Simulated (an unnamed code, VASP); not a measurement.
## CaS (Oldhamite): VASP beside the unnamed code

Aim: how closely do two programs agree when they are given the same cell, functional and k mesh?

Main program and level: unnamed code; plane waves, with VASP 6.6.1 beside it; relaxation of cell and atoms at PBE and relaxation of cell and atoms at PBEsol with D3(BJ).

The database entry behind the starting cell differs from later determinations by our own check (0.1 to 0.3 % short, probably kX units), so it need not match the best structure at ambient conditions.

## (1) Set-up

Symmetry: Fm-3m, No. 225, cubic system. The conventional cell has a = 5.742 Å, b = 5.742 Å, c = 5.742 Å, α = 90.00°, β = 90.00°, γ = 90.00°. Nearest to Ca lie 6 S at 2.87 Å. Nearest to S lie 6 Ca at 2.87 Å. Farther neighbours and most contacts between anions are not listed.

As a file:

```cif
data_structure
_symmetry_space_group_name_H-M 'P 1'
_symmetry_Int_Tables_number 1
_cell_length_a 4.0604
_cell_length_b 4.0604
_cell_length_c 4.0604
_cell_angle_alpha 60.000
_cell_angle_beta 60.000
_cell_angle_gamma 60.000
_cell_volume 47.34
loop_
_atom_site_label
_atom_site_type_symbol
_atom_site_fract_x
_atom_site_fract_y
_atom_site_fract_z
_atom_site_occupancy
Ca1 Ca 0.00000 0.00000 0.00000 1
S2 S 0.50000 0.50000 0.50000 1
```

## (2) VASP: relaxation of cell and atoms, PBE

The relaxed volume is the usual yardstick between codes: its relative difference is about their pressure difference at one cell divided by the bulk modulus.

Lines of VASP's logs that name or quote its potential files are left out.

Contents of INCAR:

```
SYSTEM = CaS
PREC = Accurate
ENCUT = 450
EDIFF = 1E-06
NELM = 100
ISMEAR = 0
SIGMA = 0.03
LREAL = .FALSE.
ALGO = Normal
GGA = PE
NBANDS = 14
LORBIT = 11
LWAVE = .FALSE.
LCHARG = .FALSE.
KPAR = 4
IBRION = 2
NSW = 50
ISIF = 3
EDIFFG = -0.006
```

Contents of POSCAR:

```
CaS
1.0
    0.0000000000      2.8711503456      2.8711503456
    2.8711503456      0.0000000000      2.8711503456
    2.8711503456      2.8711503456      0.0000000000
Ca S
1 1
Direct
    0.0000000000      0.0000000000      0.0000000000
    0.5000000000      0.5000000000      0.5000000000
```

Contents of KPOINTS:

```
Automatic mesh
0
Gamma
6 6 6
0 0 0
```

The projector-augmented-wave data sets are Ca_sv and S (PBE family, release 64).

Launch:

```console
$ mpirun -np 4 vasp_std
```

Numbers of over 12 decimals in the logs are rounded to 6 here.

The log of the run:

```text
[banner, memory and clock lines left out]
running    4 mpi-ranks, on    1 nodes
 distrk:  each k-point on    1 cores,    4 groups
 distr:  one band on    1 cores,    1 groups

 POSCAR found type information on POSCAR CaS
 POSCAR found :  2 types and       2 ions
 LDA part: xc-table for (Slater+PW92), standard interpolation
 POSCAR, INCAR and KPOINTS ok, starting setup
 FFT: planning ... GRIDC
 FFT: planning ... GRID_SOFT
 FFT: planning ... GRID
 WAVECAR not read
 entering main loop
       N       E                     dE             d eps       ncg     rms          rms(c)
DAV:   1     0.103642793892E+03    0.10364E+03   -0.70961E+03   448   0.953E+02
DAV:   2    -0.577874825285E+01   -0.10942E+03   -0.10368E+03   568   0.254E+02
DAV:   3    -0.103626004552E+02   -0.45839E+01   -0.45457E+01   606   0.492E+01
DAV:   4    -0.106224607255E+02   -0.25986E+00   -0.25981E+00   636   0.103E+01
DAV:   5    -0.106250348172E+02   -0.25741E-02   -0.25739E-02   598   0.119E+00    0.504E+00
DAV:   6    -0.103610434614E+02    0.26399E+00   -0.51312E-01   520   0.355E+00    0.337E+00
DAV:   7    -0.103554070841E+02    0.56364E-02   -0.12009E-01   628   0.213E+00    0.178E+00
DAV:   8    -0.103625101665E+02   -0.71031E-02   -0.20475E-02   484   0.120E+00    0.244E-01
DAV:   9    -0.103622348036E+02    0.27536E-03   -0.12223E-03   562   0.313E-01    0.897E-02
DAV:  10    -0.103625225464E+02   -0.28774E-03   -0.37722E-04   590   0.139E-01    0.277E-02
DAV:  11    -0.103625606968E+02   -0.38150E-04   -0.85069E-05   496   0.809E-02    0.197E-02
DAV:  12    -0.103625600507E+02    0.64610E-06   -0.42910E-06   584   0.145E-02
   1 F= -.10362560E+02 E0= -.10362560E+02  d E =-.103626E+02
 curvature:   0.00 expect dE= 0.000E+00 dE for cont linesearch  0.000E+00
 trial: gam= 0.00000 g(F)=  0.241E-60 g(S)=  0.345E-02 ort = 0.000E+00 (trialstep = 0.100E+01)
 search vector abs. value=  0.345E-02
 bond charge predicted
       N       E                     dE             d eps       ncg     rms          rms(c)
DAV:   1    -0.103859524476E+02   -0.23392E-01   -0.59440E-01   568   0.725E+00    0.102E+00
DAV:   2    -0.103685942213E+02    0.17358E-01   -0.42730E-02   558   0.183E+00    0.451E-01
DAV:   3    -0.103635487009E+02    0.50455E-02   -0.21603E-02   766   0.117E+00    0.231E-01
DAV:   4    -0.103637618434E+02   -0.21314E-03   -0.57982E-04   526   0.233E-01    0.122E-01
DAV:   5    -0.103639897502E+02   -0.22791E-03   -0.50991E-04   704   0.716E-02    0.294E-02
DAV:   6    -0.103639915807E+02   -0.18304E-05   -0.89939E-06   490   0.224E-02    0.194E-02
DAV:   7    -0.103639912267E+02    0.35397E-06   -0.29817E-07   350   0.643E-03
   2 F= -.10363991E+02 E0= -.10363991E+02  d E =-.143118E-02
 trial-energy change:   -0.001431  1 .order   -0.001424   -0.003446    0.000598
 step:   0.8535(harm=  0.8521)  dis= 0.00000  next Energy=   -10.364035 (dE=-0.147E-02)
 bond charge predicted
       N       E                     dE             d eps       ncg     rms          rms(c)
DAV:   1    -0.103645013142E+02   -0.50973E-03   -0.12653E-02   538   0.107E+00    0.144E-01
DAV:   2    -0.103641489881E+02    0.35233E-03   -0.90349E-04   534   0.263E-01    0.650E-02
DAV:   3    -0.103640411788E+02    0.10781E-03   -0.47089E-04   766   0.172E-01    0.332E-02
DAV:   4    -0.103640432869E+02   -0.21081E-05   -0.12715E-05   514   0.344E-02    0.180E-02
DAV:   5    -0.103640418373E+02    0.14496E-05   -0.10401E-05   692   0.102E-02    0.432E-03
DAV:   6    -0.103640417496E+02    0.87713E-07   -0.17962E-07   296   0.329E-03
   3 F= -.10364042E+02 E0= -.10364042E+02  d E =-.148170E-02
 curvature:  -0.43 expect dE=-0.227E-06 dE for cont linesearch -0.227E-06
 trial: gam= 0.00000 g(F)=  0.438E-60 g(S)=  0.532E-06 ort =-0.428E-04 (trialstep = 0.971E+00)
 search vector abs. value=  0.532E-06
 reached required accuracy - stopping structural energy minimisation
```

From OUTCAR (step 2):

```text
ion  position               nearest neighbor table
   1  0.000  0.000  0.000-   2 2.87   2 2.87   2 2.87   2 2.87   2 2.87   2 2.87
   2  0.500  0.500  0.500-   1 2.87   1 2.87   1 2.87   1 2.87   1 2.87   1 2.87

  LATTYP: Found a face centered cubic cell.
 ALAT       =     5.7423006912

 Subroutine GETGRP returns: Found 48 space group operations
 (whereof 48 operations were pure point group operations)

The static configuration has the point symmetry O_h .

 Found     16 irreducible k-points:

   k-points           NKPTS =     16   k-points in BZ     NKDIM =     16   number of bands    NBANDS=     14

   dimension x,y,z NGX =    28 NGY =   28 NGZ =   28
   dimension x,y,z NGXF=    56 NGYF=   56 NGZF=   56

   ENCUT  =  450.0 eV  33.07 Ry    5.75 a.u.   7.02  7.02  7.02*2*pi/ulx,y,z

   NELECT =      16.0000    total number of electrons

 k-points in reciprocal lattice and weights: Automatic mesh
   0.00000000  0.00000000  0.00000000       0.005
   0.16666667  0.00000000  0.00000000       0.037
   0.33333333  0.00000000  0.00000000       0.037
   0.50000000  0.00000000  0.00000000       0.019
   0.16666667  0.16666667  0.00000000       0.028
   0.33333333  0.16666667  0.00000000       0.111
   0.50000000  0.16666667  0.00000000       0.111
  -0.33333333  0.16666667  0.00000000       0.111
  -0.16666667  0.16666667  0.00000000       0.056
[...]
-0.33333333  0.33333333  0.16666667       0.111
  -0.33333333  0.50000000  0.16666667       0.056

 average (electrostatic) potential at core
       1 -45.4504       2 -86.8606

 E-fermi :   2.8162

 k-point     1 :       0.0000    0.0000    0.0000
  band No.  band energies     occupation
    ...
      4     -17.5673      2.00000
      5      -8.6396      2.00000
      6       2.6495      2.00000
      7       2.6495      2.00000
      8       2.6495      2.00000
      9       6.7258      0.00000
     10       6.8136      0.00000
     11       6.8136      0.00000
     12       6.8136      0.00000
     13       7.3991      0.00000
    ...

 k-point     2 :       0.1667    0.0000    0.0000
  band No.  band energies     occupation
    ...
      4     -17.5705      2.00000
      5      -8.4592      2.00000
      6       1.6176      2.00000
      7       2.2906      2.00000
      8       2.2906      2.00000
      9       6.8127      0.00000
     10       7.1966      0.00000
     11       7.1966      0.00000
     12       7.9554      0.00000
     13       8.0856      0.00000
    ...

 k-point     3 :       0.3333    0.0000    0.0000
  band No.  band energies     occupation
    ...
      4     -17.5769      2.00000
      5      -8.0682      2.00000
      6       0.1907      2.00000
      7       1.7407      2.00000
      8       1.7407      2.00000
      9       7.1719      0.00000
     10       8.1098      0.00000
     11       8.1098      0.00000
     12       9.2530      0.00000
     13       9.5689      0.00000
    ...

  Total        0.0027121      0.0027121      0.0027121      0.0000000     -0.0000000      0.0000000
  in kB        0.0930419      0.0930419      0.0930419      0.0000000     -0.0000000      0.0000000
  external PRESSURE =       0.0930419 kB  Pullay stress =       0.0000000 kB

  energy-cutoff  :      450.00
  volume of cell :       46.70
      direct lattice vectors                 reciprocal lattice vectors
     0.000000000  2.858252704  2.858252704    -0.174932048  0.174932048  0.174932048
     2.858252704  0.000000000  2.858252704     0.174932048 -0.174932048  0.174932048
     2.858252704  2.858252704 -0.000000000     0.174932048  0.174932048 -0.174932048

 POSITION                                       TOTAL-FORCE (eV/Angst)
 -----------------------------------------------------------------------------------
      0.00000      0.00000     -0.00000         0.000000     -0.000000     -0.000000
      2.85825      2.85825      2.85825         0.000000      0.000000      0.000000
 -----------------------------------------------------------------------------------
    total drift:                                0.000000      0.000000      0.000000

  FREE ENERGIE OF THE ION-ELECTRON SYSTEM (eV)
  ---------------------------------------------------
  free  energy   TOTEN  =       -10.3640417496 eV

  energy  without entropy=      -10.3640417496  energy(sigma->0) =      -10.36404175

 reached required accuracy - stopping structural energy minimisation

 total charge
# of ion       s       p       d       tot
------------------------------------------
    1        2.032   5.856   0.237   8.124
    2        1.314   2.471   0.000   3.785
--------------------------------------------------
tot          3.345   8.327   0.237  11.909

[... 3 further parts left out ...]
```

CONTCAR:

```
CaS
   1.00000000000000
     0.0000000000000000    2.8582527037625609    2.8582527037625609
     2.8582527037625609    0.0000000000000000    2.8582527037625609
     2.8582527037625609    2.8582527037625609   -0.0000000000000000
  Ca              S
     1     1
Direct
     0.0000000000000000    0.0000000000000000    0.0000000000000000
     0.5000000000000000    0.5000000000000000    0.5000000000000000
```

## (3) the unnamed code: relaxation of cell and atoms, PBE

The unnamed code runs on its default PAW (the set named soft_2) files.

The same cell, functional, mesh and smearing now go to the unnamed code, which takes its cutoff from its data sets.

Contents of input.yaml:

```yaml
crystal:
  lattice:
    - [0.0, 2.8711503456, 2.8711503456]
    - [2.8711503456, 0.0, 2.8711503456]
    - [2.8711503456, 2.8711503456, 0.0]
  atoms:
    - { symbol: Ca, position: [0.0, 0.0, 0.0] }
    - { symbol: S, position: [0.5, 0.5, 0.5] }
hamiltonian:
  xc: pbe
  pseudopotentials: { kind: paw }
kpoints:
  mp_grid: { grid: [6, 6, 6] }
scf:
  occupations: { method: gaussian, width: 0.03 }
relax:
  f_tol: 0.01
  max_steps: 60
  cell: { stress_tol: 0.05 }
output:
  forces: true
  stress: true
```

Launch:

```console
$ dft run input.yaml --threads 4 --pin off --max-ram 9216MiB --backend cpu --events-out ev --progress --plain --runs-dir out
```

The log of the run:

```text
Engine: dft, aarch64-unknown-linux-gnu
Pseudopotentials: kind: paw
Pseudopotential: Ca, paw, valence charge 10, recommended cutoff 420 eV (normal), Ca.paw
Pseudopotential: S, paw, valence charge 6, recommended cutoff 420 eV (normal), S.paw
Functional definition: PBE
  parameter kappa = 0.804
  parameter beta = 0.066725
  exchange = pbe_x(kappa = kappa, mu = beta*pi^2/3)
  correlation = pbe_c(beta = beta)
Crystal: 2 atoms, lattice volume = 47.337 Å³
Basis set: ecut = 420 eV, 941 PW (Γ), exchange–correlation on 60×60×60 points (8 copies of the dense FFT grid, shifted against one another)
Bands: 12, of which v1, the nominal top of the filled ones, is band 8 counted from 1 (7 counted from 0)
Symmetry: 48 space group operations
Space group: Fm-3m (ITA 225), of the structure as read, at distance tolerance 3.6e-5 Å
k-points: 16 of 216
Non-local potential: Ca, projectors of the file, l = 0: 3, l = 1: 2, l = 2: 2
Non-local potential: S, projectors of the file, l = 0: 2, l = 1: 2, l = 2: 2
PAW form: soft (Blöchl's): semilocal exchange-correlation on the pseudo side does not see the compensation charge
PAW one-centre angular grid: Ca, 110 points (default); XC on 64 Gauss nodes
PAW one-centre angular grid: S, 110 points (default); XC on 64 Gauss nodes
Initial density: superposition of atomic densities (neutral atoms: chi_scale 0, normalization atom), corrected by the library's trained network
Initial wavefunctions: pseudopotential atomic-orbital guess
Functional: x = pbe(κ = 0.804, μ = 0.219515), c = pbe(β = 0.066725)
SCF iter   1: F=—  HF=-2723.259507 eV  |F-HF|=—  |Δ(HF+E_count)|=         —  Δρ=3.77e-4  dr2=4.77e-5  ethr=1.77e-3  ⟨swp⟩=6.6  Hψ=1320  notcnv=0
preconditioner: auto → none  [insulator: Δε(μ)=2.409 eV  Ē_g=9.155 eV  σ=0.030 eV  W_gap=1.00  n_scr=14 (ndim 8)  ℏωp=15.3 eV  f_vac=0.000  D(μ)=0.00/eV (n_scr^D=0)  ε∞_Penn≈3.8]
SCF iter   2: F=—  HF=-2723.259526 eV  |F-HF|=—  |Δ(HF+E_count)|=   1.97e-5  Δρ=3.02e-4  dr2=7.18e-5  ethr=2.98e-7  ⟨swp⟩=3.1  Hψ=493  notcnv=0
SCF iter   3: F=—  HF=-2723.259523 eV  |F-HF|=—  |Δ(HF+E_count)|=   3.66e-6  Δρ=8.90e-5  dr2=1.49e-6  ethr=2.98e-7  ⟨swp⟩=2.2  Hψ=271  notcnv=0
SCF iter   4: F=—  HF=-2723.259533 eV  |F-HF|=—  |Δ(HF+E_count)|=   9.93e-6  Δρ=4.39e-5  dr2=5.21e-7  ethr=9.28e-9  ⟨swp⟩=2.1  Hψ=289  notcnv=0
iter 5 did not close the SCF: its close was put off for the readings that it lacked (scf_convergence_deferred on its scf_iter line)
SCF iter   5: F=-2723.259535 eV  HF=-2723.259535 eV  |F-HF|=4.97e-8  |Δ(HF+E_count)|=   2.49e-6  Δρ=1.12e-5  dr2=8.63e-8  ethr=3.26e-9  ⟨swp⟩=2.8  Hψ=317  notcnv=0
SCF iter   6: F=-2723.259535 eV  HF=-2723.259535 eV  |F-HF|=6.80e-9  |Δ(HF+E_count)|=   1.28e-9  Δρ=3.83e-6  dr2=1.01e-8  ethr=5.40e-10  ⟨swp⟩=2.5  Hψ=632  notcnv=0
SCF 1 converged in 6 iterations: F = -2723.259535 eV  dr2 = 1.01e-8
  greatest PAW one-centre occupation: 0.995 electrons in one spin orbital (limit 2), on the Ca atom at site 0 (counted from 0), in its partial waves of l = 0
relax step   1: F+E_penalty+E_count = -2723.25953525 eV  Δ(F+E_penalty+E_count) = +0.000e0 eV  max|allowed force component| = 9.729e-30 eV/Å  Δτ_max = 0.0000 Å  P = -0.876 GPa  Ω = 47.337 Å³  (6 SCF iters, dr2 threshold 1.00e-7 eV, accepted)
[...]
relax step   2: F+E_penalty+E_count = -2723.26117085 eV  Δ(F+E_penalty+E_count) = -1.636e-3 eV  max|allowed force component| = 9.466e-30 eV/Å  Δτ_max = 0.0000 Å  P = +0.433 GPa  Ω = 46.244 Å³  energy of the carried Pulay correction = +3.632e-5 eV  (5 SCF iters, dr2 threshold 2.00e-7 eV, accepted)
[...]
relax step   3: F+E_penalty+E_count = -2723.26162466 eV  Δ(F+E_penalty+E_count) = -4.538e-4 eV  max|allowed force component| = 8.546e-31 eV/Å  Δτ_max = 0.0000 Å  P = -0.011 GPa  Ω = 46.600 Å³  energy of the carried Pulay correction = +2.439e-5 eV  (4 SCF iters, dr2 threshold 2.00e-7 eV, accepted)
[...]
relax step   4: F+E_penalty+E_count = -2723.26160326 eV  Δ(F+E_penalty+E_count) = +2.140e-5 eV  max|allowed force component| = 1.939e-30 eV/Å  Δτ_max = 0.0000 Å  P = -0.011 GPa  Ω = 46.600 Å³  stress off target by 1.10e-2 GPa  SCF on the basis re-selected at this cell (its energy is not comparable with the rows above)  (5 SCF iters)
basis re-selected at this cell: Δ(F+E_penalty+E_count) = +2.140e-5 eV, ΔP = -0.000 GPa vs the last step (what re-selecting the basis moved, of the pressure what is left beyond the Pulay correction that the steps carried, after the strain that the cell walked since its last selection, with what the two solves' SCF thresholds leave and, on support functions, any second-order correction that the steps lacked; it is no measure of the basis error at this ecutwfc). The dense FFT grid was sized anew with the basis: this SCF ran on 27×27×27 points, the steps before it on 30×30×30, so part of this shift can come from that change (see relax.cell in the input reference). [rest of the remark cut]
SCF converged after 5 iterations
Free energy (F): -2723.261603 eV
Harris-Foulkes:  -2723.261603 eV  (|F-HF|=3.18e-12)
Internal energy: -2723.261603 eV  (E = F + TS)
E sigma→0 (E₀):  -2723.261603 eV
Fermi energy:    7.066435 eV
--- Per-component energies (eV) ---
  E_band       = -136.237274
  E_kinetic    = 386.286259
  E_local      = -827.724350  (includes V_loc(G=0)·N_el)
  E_nonlocal   = 91.642679
  E_hartree    = 271.861160
  E_xc         = -235.946801
  E_vxc        = -260.719448  (∫ρ·V_xc dr)
  E_paw        = -1458.653399  (= ΣΔE_a)
  E_vpaw       = -69.444718  (= ΣTr[D̂ρ^β])
  E_aug_tail   = -0.000004  (compensation charges beyond the density's cutoff)
  E_ewald      = -950.727147
  E_smearing   = -0.000000  (= −TS)
  E_closure    = 0.000000  (closes the sum)
  Σ components = -2723.261603   (vs F -2723.261603, Δ=0.00e0)
--- Forces (eV/Å), atoms counted from 1 ---
  atom   1  Ca    -0.00000000     0.00000000     0.00000000
  atom   2  S      0.00000000    -0.00000000     0.00000000
  max |Σ_I F_I| component: 2.96e-30 eV/Å
--- Stress (GPa, compression-positive) ---
       -0.011046      -0.000000      -0.000000
       -0.000000      -0.011046      -0.000000
       -0.000000      -0.000000      -0.011046
  P = ⅓ Tr σ = -0.0110 GPa (-0.110 kbar)
--- Relaxed structure (3 steps of the walk, 3 accepted, 1 SCFs on fresh bases) ---
  F+E_penalty+E_count = -2723.26160326 eV   max|allowed force component| = 1.939e-30 eV/Å   (the final SCF, on the basis selected at the relaxed cell)
  cell:  # Å, volume = 46.6000 Å³
    - [0, 2.856178, 2.856178]
    - [2.856178, 0, 2.856178]
    - [2.856178, 2.856178, 0]
  atoms:
    - { symbol: Ca, position: [0, 0, 0] }
    - { symbol: S, position: [0.5, 0.5, 0.5] }
```

It took 0.81 s on 4 threads of Arm Neoverse V2, shared host; peak memory 0.29 GiB.

## (4) Comparison

Known differences besides the PAW data sets themselves: both relaxations stop at a tolerance, which leaves soft axes loose, and VASP keeps its plane-wave basis; the cutoff is 420 eV in the unnamed code and 450 eV in VASP; VASP leaves aspherical gradient terms in its spheres out (LASPH is not set), the unnamed code keeps them; the unnamed code adds a Pulay correction to the stress that steers its cell, VASP none. Total energies have different zeros and are not compared.

Both answers:

```tsv
quantity	unnamed code	VASP	difference
volume (Å³)	46.60	46.70	-0.22 %
edge a after relaxation, in the typed setting (Å)	4.039	4.042	-0.07 %
```

The walks stopped with -0.01 GPa left in the unnamed code and 0.01 GPa in VASP; each walk ends within a tolerance, so the volume difference is uncertain by about these residues over the bulk modulus, most in soft cells.

[end of part 1 of 2]

[Lines on the potential files, build, host, timing and source positions are cut from VASP's logs without a mark.]

[Logs are printed without paths, hosts, clocks, repeated set-up lines and the standing remarks that a program may print on its own settings, such as how far it seeks lower states.]

[Hosts, paths, dates, database ids (printed as entryN), source tags and the programs' standing remarks are cut or masked in the printed files.]
